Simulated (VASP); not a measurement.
# LuBi (Fm-3m) in VASP: further runs

The runs below take LuBi through single point, with PBEsol.

Everything below comes from runs of VASP 6.6.1. Logs are shortened: lines on timing, memory, paths and dates and some standing lists are left out, and cuts for length are marked.

## Step 1: The cell of the first run

The structure is cubic, space group Fm-3m (No. 225). The conventional cell has a = 6.204 Å, b = 6.204 Å, c = 6.204 Å, α = 90.00°, β = 90.00°, γ = 90.00°. Within 4.1 Å of Lu (site symmetry m-3m) lie 6 Bi at 3.10 Å. Bi (site symmetry m-3m) has 6 Lu at 3.10 Å within 4.1 Å.

## Step 2: Single point, PBEsol

Input file INCAR:

```
PREC = Accurate
ENCUT = 600
EDIFF = 1E-6
ISMEAR = -1
SIGMA = 0.1
LREAL = F
LASPH = T
NELM = 120
ALGO = Normal
ISIF = 2
LWAVE = F
LCHARG = T
GGA = PS
LELF = T
LVHAR = T
NBANDS = 48
GGA_COMPAT = F
```

Input file KPOINTS:

```
Automatic mesh
0
Gamma
  4 2 4
```

Input file POSCAR:

```
LuBi
1.0
    0.0000000000      3.1019670000      3.1019670000
    6.2039340000      0.0000000000      6.2039340000
    3.1019670000      3.1019670000      0.0000000000
Lu Bi
2 2
Direct
    0.5000000000      0.2500000000      0.5000000000
    0.5000000000      0.7500000000      0.5000000000
    0.0000000000      0.0000000000      0.0000000000
    0.0000000000      0.5000000000      0.0000000000
```

Potentials or basis: VASP PAW PBE potentials, release 64 (Lu, Bi_d).

The run is started by

```sh
$ cat potpaw_PBE.64/Lu/POTCAR potpaw_PBE.64/Bi_d/POTCAR > POTCAR
$ mpirun -np 1 vasp_std > vasp.out
```

OUTCAR:

```text
PREC = Accurate
   ENCUT = 600
   EDIFF = 1E-6
   ISMEAR = -1
   LREAL = F
   LASPH = T
   NELM = 120
   ISIF = 2
   GGA = PS

 ion  position               nearest neighbor table
   1  0.500  0.250  0.500-   3 3.10   3 3.10   4 3.10   3 3.10   4 3.10   4 3.10
   2  0.500  0.750  0.500-   4 3.10   3 3.10   4 3.10   3 3.10   4 3.10   3 3.10
   3  0.000  0.000  0.000-   2 3.10   1 3.10   2 3.10   1 3.10   2 3.10   1 3.10
   4  0.000  0.500  0.000-   1 3.10   1 3.10   2 3.10   1 3.10   2 3.10   2 3.10

  LATTYP: Found a trigonal (rhomboedric) cell.
 ALAT       =     7.5982363490
 COS(alpha) =     0.8333333333

  Lattice vectors:

 A1 = (   3.1019670000,  -6.2039340000,   3.1019670000)
 A2 = (   6.2039340000,  -3.1019670000,   3.1019670000)
 A3 = (   3.1019670000,  -3.1019670000,   6.2039340000)

Analysis of symmetry for initial positions (statically):
=====================================================================
 Subroutine PRICEL returns following result:

  LATTYP: Found a face centered cubic cell.
 ALAT       =     6.2039340000

  Lattice vectors:

 A1 = (   0.0000000000,   3.1019670000,   3.1019670000)
 A2 = (   3.1019670000,   0.0000000000,   3.1019670000)
 A3 = (   3.1019670000,   3.1019670000,   0.0000000000)

   2 primitive cells build up your supercell.

 Routine SETGRP: Setting up the symmetry group for a
 trigonal (rhombohedral) supercell.

 Subroutine GETGRP returns: Found 12 space group operations
 (whereof 12 operations were pure point group operations)
 out of a pool of 12 trial point group operations.

The static configuration has the point symmetry D_3d.

Analysis of symmetry for dynamics (positions and initial velocities):
=====================================================================
 Subroutine PRICEL returns following result:

  LATTYP: Found a face centered cubic cell.
 ALAT       =     6.2039340000

  Lattice vectors:

 A1 = (   0.0000000000,   3.1019670000,   3.1019670000)
 A2 = (   3.1019670000,   0.0000000000,   3.1019670000)
 A3 = (   3.1019670000,   3.1019670000,   0.0000000000)

   2 primitive cells build up your supercell.

 Routine SETGRP: Setting up the symmetry group for a
 trigonal (rhombohedral) supercell.

 Subroutine GETGRP returns: Found 12 space group operations
 (whereof 12 operations were pure point group operations)
 out of a pool of 12 trial point group operations.
[... 97 lines left out ...]
   ISPIN  =      1    spin polarized calculation?
   LNONCOLLINEAR =      F non collinear calculations
   LSORBIT =      F    spin-orbit coupling
   LASPH  =      T    aspherical Exc in radial PAW
   ENCUT  =  600.0 eV  44.10 Ry    6.64 a.u.   8.76 17.52  8.76*2*pi/ulx,y,z
   NELM   =    120;   NELMIN=  2; NELMDL= -5     # of ELM steps
   EDIFF  = 0.1E-05   stopping-criterion for ELM
   LREAL  =      F    real-space projection
   EDIFFG = 0.1E-04   stopping-criterion for IOM
   NSW    =      0    number of steps for IOM
   IBRION =     -1    ionic relax: 0-MD 1-quasi-New 2-CG
   NFREE  =      0    steps in history (QN), initial steepest desc. (CG)
   ISIF   =      2    stress and relaxation
   ISYM   =      2    0-nonsym 1-usesym 2-fastsym
   POTIM  = 0.5000    time-step for ionic-motion
   TEBEG  =    0.0;   TEEND  =   0.0 temperature during run
   PSTRESS=    0.0 pullay stress
   NELECT =      80.0000    total number of electrons
   NUPDOWN=      -1.0000    fix difference up-down
   EMIN   =  10.00;   EMAX   =-10.00  energy-range for DOS
   EFERMI =   0.00;   METHOD = LEGACY
   ISMEAR =    -1;   SIGMA  =   0.10  broadening in eV -4-tet -1-fermi 0-gaus
   EFERMI_NEDOS =   21; number of points for ismear=-14 and -15
   IALGO  =     38    algorithm
   IMIX   =      4    mixing-type and parameters
     AMIX     =   0.40;   BMIX     =  1.00
     AMIX_MAG =   1.60;   BMIX_MAG =  1.00
  volume/ion in A,a.u.               =      29.85       201.42
  Fermi-wavevector in a.u.,A,eV,Ry     =   1.432565  2.707155 27.922452  2.052242
  Thomas-Fermi vector in A             =   2.552179
   LORBIT       =      0    0 simple, 1 ext, 2 COOP (PROOUT), +10 PAW based schemes
   GGA     = PS    functional components
   LHFCALC =     F    Hartree Fock is set to
   AEXX    =    0.0000 exact exchange contribution
   IVDW    =     0    specifies the selected vdW correction
   LEPSILON=     F    determine dielectric tensor
   LRPA    =     F    only Hartree local field effects (RPA)
 non-spin polarized calculation
  energy-cutoff  :      600.00
  volume of cell :      119.39
 maximum number of plane-waves:      4018
   NGX = 17   NGY = 35   NGZ = 17

 number of electron      80.0000000 magnetization

 Free energy of the ion-electron system (eV)
  ---------------------------------------------------
  ext. energy  EPLUGINS =         0.00000000
  ---------------------------------------------------
  free energy    TOTEN  =       -21.42281008 eV

  energy without entropy =      -21.41046822  energy(sigma->0) =      -21.41663915

 E-fermi :   4.8975     XC(G=0): -10.5155

 val. band max:        4.5958783649   @ k =   0.5000   0.0000   0.0000
 cond. band min:       5.2266110611   @ k =   0.2500   0.5000   0.0000
 fundamental gap:      0.6307326962
 Fermi energy:         4.8974755730

 k-point     1 :       0.0000    0.0000    0.0000
  band No.  band energies     occupation
      1     -51.8833      2.00000
      2     -51.8824      2.00000
      3     -22.5752      2.00000
      4     -22.5431      2.00000
      5     -22.5431      2.00000
      6     -22.5246      2.00000
[... 397 lines left out ...]
     47       8.3150      0.00000
     48       8.5870      0.00000

------------------------ aborting loop because EDIFF is reached ----------------------------------------

  FORCE on cell =-STRESS in cart. coord.  units (eV):
  Direction    XX          YY          ZZ          XY          YZ          ZX
  --------------------------------------------------------------------------------------
  -------------------------------------------------------------------------------------
  Total       -1.3688373     -1.3688373     -1.3688373     -0.0000180     -0.0000180      0.0000180
  in kB      -18.3692285    -18.3692285    -18.3692285     -0.0002414     -0.0002414      0.0002414
  external PRESSURE =     -18.3692285 kB  Pullay stress =       0.0000000 kB

 VOLUME and BASIS-vectors are now :
 -----------------------------------------------------------------------------
  energy-cutoff  :      600.00
  volume of cell :      119.39
      direct lattice vectors                 reciprocal lattice vectors
     0.000000000  3.101967000  3.101967000    -0.161188046  0.161188046  0.161188046
     6.203934000  0.000000000  6.203934000     0.080594023 -0.080594023  0.080594023
     3.101967000  3.101967000  0.000000000     0.161188046  0.161188046 -0.161188046

 POSITION                                       TOTAL-FORCE (eV/Angst)
 -----------------------------------------------------------------------------------
      3.10197      3.10197      3.10197        -0.000000     -0.000000      0.000000
      6.20393      3.10197      6.20393         0.000000     -0.000000     -0.000000
      0.00000      0.00000      0.00000         0.000000      0.000000     -0.000000
      3.10197      0.00000      3.10197         0.000000      0.000000     -0.000000
 -----------------------------------------------------------------------------------
    total drift:                                0.000000      0.000000      0.000000

  FREE ENERGIE OF THE ION-ELECTRON SYSTEM (eV)
  ---------------------------------------------------
  free  energy   TOTEN  =       -21.4228100821 eV

  energy  without entropy=      -21.4104682214  energy(sigma->0) =      -21.41663915
```

stdout:

```text
POSCAR found type information on POSCAR LuBi
 POSCAR found :  2 types and       4 ions
 scaLAPACK will be used
 -----------------------------------------------------------------------------
|                                                                             |
|                                                                             |
|     You enforced a specific xc type in the INCAR file but a different       |
[... 22 lines left out ...]
 -----------------------------------------------------------------------------

 POSCAR, INCAR and KPOINTS ok, starting setup
 FFT: planning ... GRIDC
 FFT: planning ... GRID_SOFT
 FFT: planning ... GRID
 WAVECAR not read
 entering main loop
```

It took 61 s on 1 thread of Intel Xeon Platinum 8259CL at 2.50GHz (Skylake/Cascade Lake), shared host; peak memory 0.31 GiB.

Results:

```yaml
Free_energy: -21.4228 eV
Pressure: -1.8 GPa
Band_gap_on_the_k_mesh: zero (bands 40 and 41 overlap by 1.32 eV)
```

Levels at points of the mesh, in eV from the Fermi level:
| k point | band 38 | band 39 | band 40 | band 41 | band 42 | band 43 |
| --- | --- | --- | --- | --- | --- | --- |
| (0.00, 0.00, 0.00) | 1.01 | 1.01 | 1.01 | 1.27 | 1.27 | 1.27 |
| (0.50, 0.00, 0.00) | -1.69 | -0.82 | -0.82 | -0.30 | 1.43 | 2.76 |
| (0.00, 0.50, 0.00) | -0.88 | -0.88 | -0.88 | 1.57 | 1.57 | 2.00 |
| (0.50, 0.50, 0.00) | -2.21 | -1.32 | -1.32 | 1.14 | 1.14 | 2.95 |

Caveat: the k points lie up to 0.44 Å⁻¹ apart, too coarse for converged energies and pressures of a metal; the PAW data sets were made with another functional, which shifts forces and pressure a little; spin-orbit coupling is left out, which moves the levels of the heavy elements.

## Step 3: Single point, PBEsol

Input file INCAR:

```
PREC     = Accurate       # precision mode
ENCUT    = 600            # plane-wave cutoff, eV
EDIFF    = 1E-6           # SCF threshold, eV
ISMEAR   = -1             # smearing method
SIGMA    = 0.1            # smearing width, eV
LREAL    = False          # projectors in reciprocal space
LASPH    = True           # aspherical terms in the spheres
NELM     = 120            # most SCF steps
ALGO     = Normal         # electronic algorithm
ISIF     = 2              # what is computed and relaxed
LWAVE    = False          # write WAVECAR
LCHARG   = False          # write CHGCAR
GGA      = PS             # functional
NBANDS   = 90             # bands
GGA_COMPAT= False
```

Input file KPOINTS:

```
Automatic mesh
0
Gamma
  2 2 4
```

Input file POSCAR:

```
LuBi
1.0
    0.0000000000      6.2039340000      6.2039340000
    6.2039340000      0.0000000000      6.2039340000
    3.1019670000      3.1019670000      0.0000000000
Lu Bi
4 4
Direct
    0.2500000000      0.2500000000      0.5000000000
    0.2500000000      0.7500000000      0.5000000000
    0.7500000000      0.2500000000      0.5000000000
    0.7500000000      0.7500000000      0.5000000000
    0.0000000000      0.0000000000      0.0000000000
    0.0000000000      0.5000000000      0.0000000000
    0.5000000000      0.0000000000      0.0000000000
    0.5000000000      0.5000000000      0.0000000000
```

Potentials or basis: VASP PAW PBE potentials, release 64 (Lu, Bi_d).

The run is started by

```sh
$ cat potpaw_PBE.64/Lu/POTCAR potpaw_PBE.64/Bi_d/POTCAR > POTCAR
$ mpirun -np 1 vasp_std > vasp.out
```

It took 4.8 min on 1 thread of Intel Xeon Platinum 8259CL at 2.50GHz (Skylake/Cascade Lake), shared host; peak memory 0.5 GiB.

It converged, with:

* Free energy: -42.8456 eV
* Pressure: -1.9 GPa
* Band gap on the k mesh: zero (bands 80 and 81 overlap by 1.32 eV)

Levels at points of the mesh, in eV from the Fermi level:
| k point | band 77 | band 78 | band 79 | band 80 | band 81 | band 82 | band 83 | band 84 |
| --- | --- | --- | --- | --- | --- | --- | --- | --- |
| (0.00, 0.00, 0.00) | -0.82 | -0.30 | 1.01 | 1.01 | 1.01 | 1.27 | 1.27 | 1.27 |
| (0.50, 0.00, 0.00) | -0.88 | -0.88 | -0.88 | -0.88 | 1.14 | 1.14 | 1.57 | 1.57 |
| (0.50, 0.50, 0.00) | -0.51 | -0.51 | -0.51 | -0.51 | 0.33 | 0.33 | 2.30 | 2.30 |
| (0.00, 0.00, 0.50) | -0.82 | -0.82 | -0.82 | -0.82 | -0.30 | -0.30 | 1.43 | 1.43 |
| (0.50, 0.00, 0.50) | -1.32 | -1.32 | -1.32 | -1.32 | 1.14 | 1.14 | 1.14 | 1.14 |
| (0.50, 0.50, 0.50) | -2.09 | -2.09 | -1.53 | -1.53 | 2.30 | 2.30 | 2.30 | 2.31 |

Caveat: the k points lie up to 0.44 Å⁻¹ apart, too coarse for converged energies and pressures of a metal; the PAW data sets were made with another functional, which shifts forces and pressure a little; spin-orbit coupling is left out, which moves the levels of the heavy elements.

The gap in the log of VASP goes by the Fermi energy; the results here count the filled bands.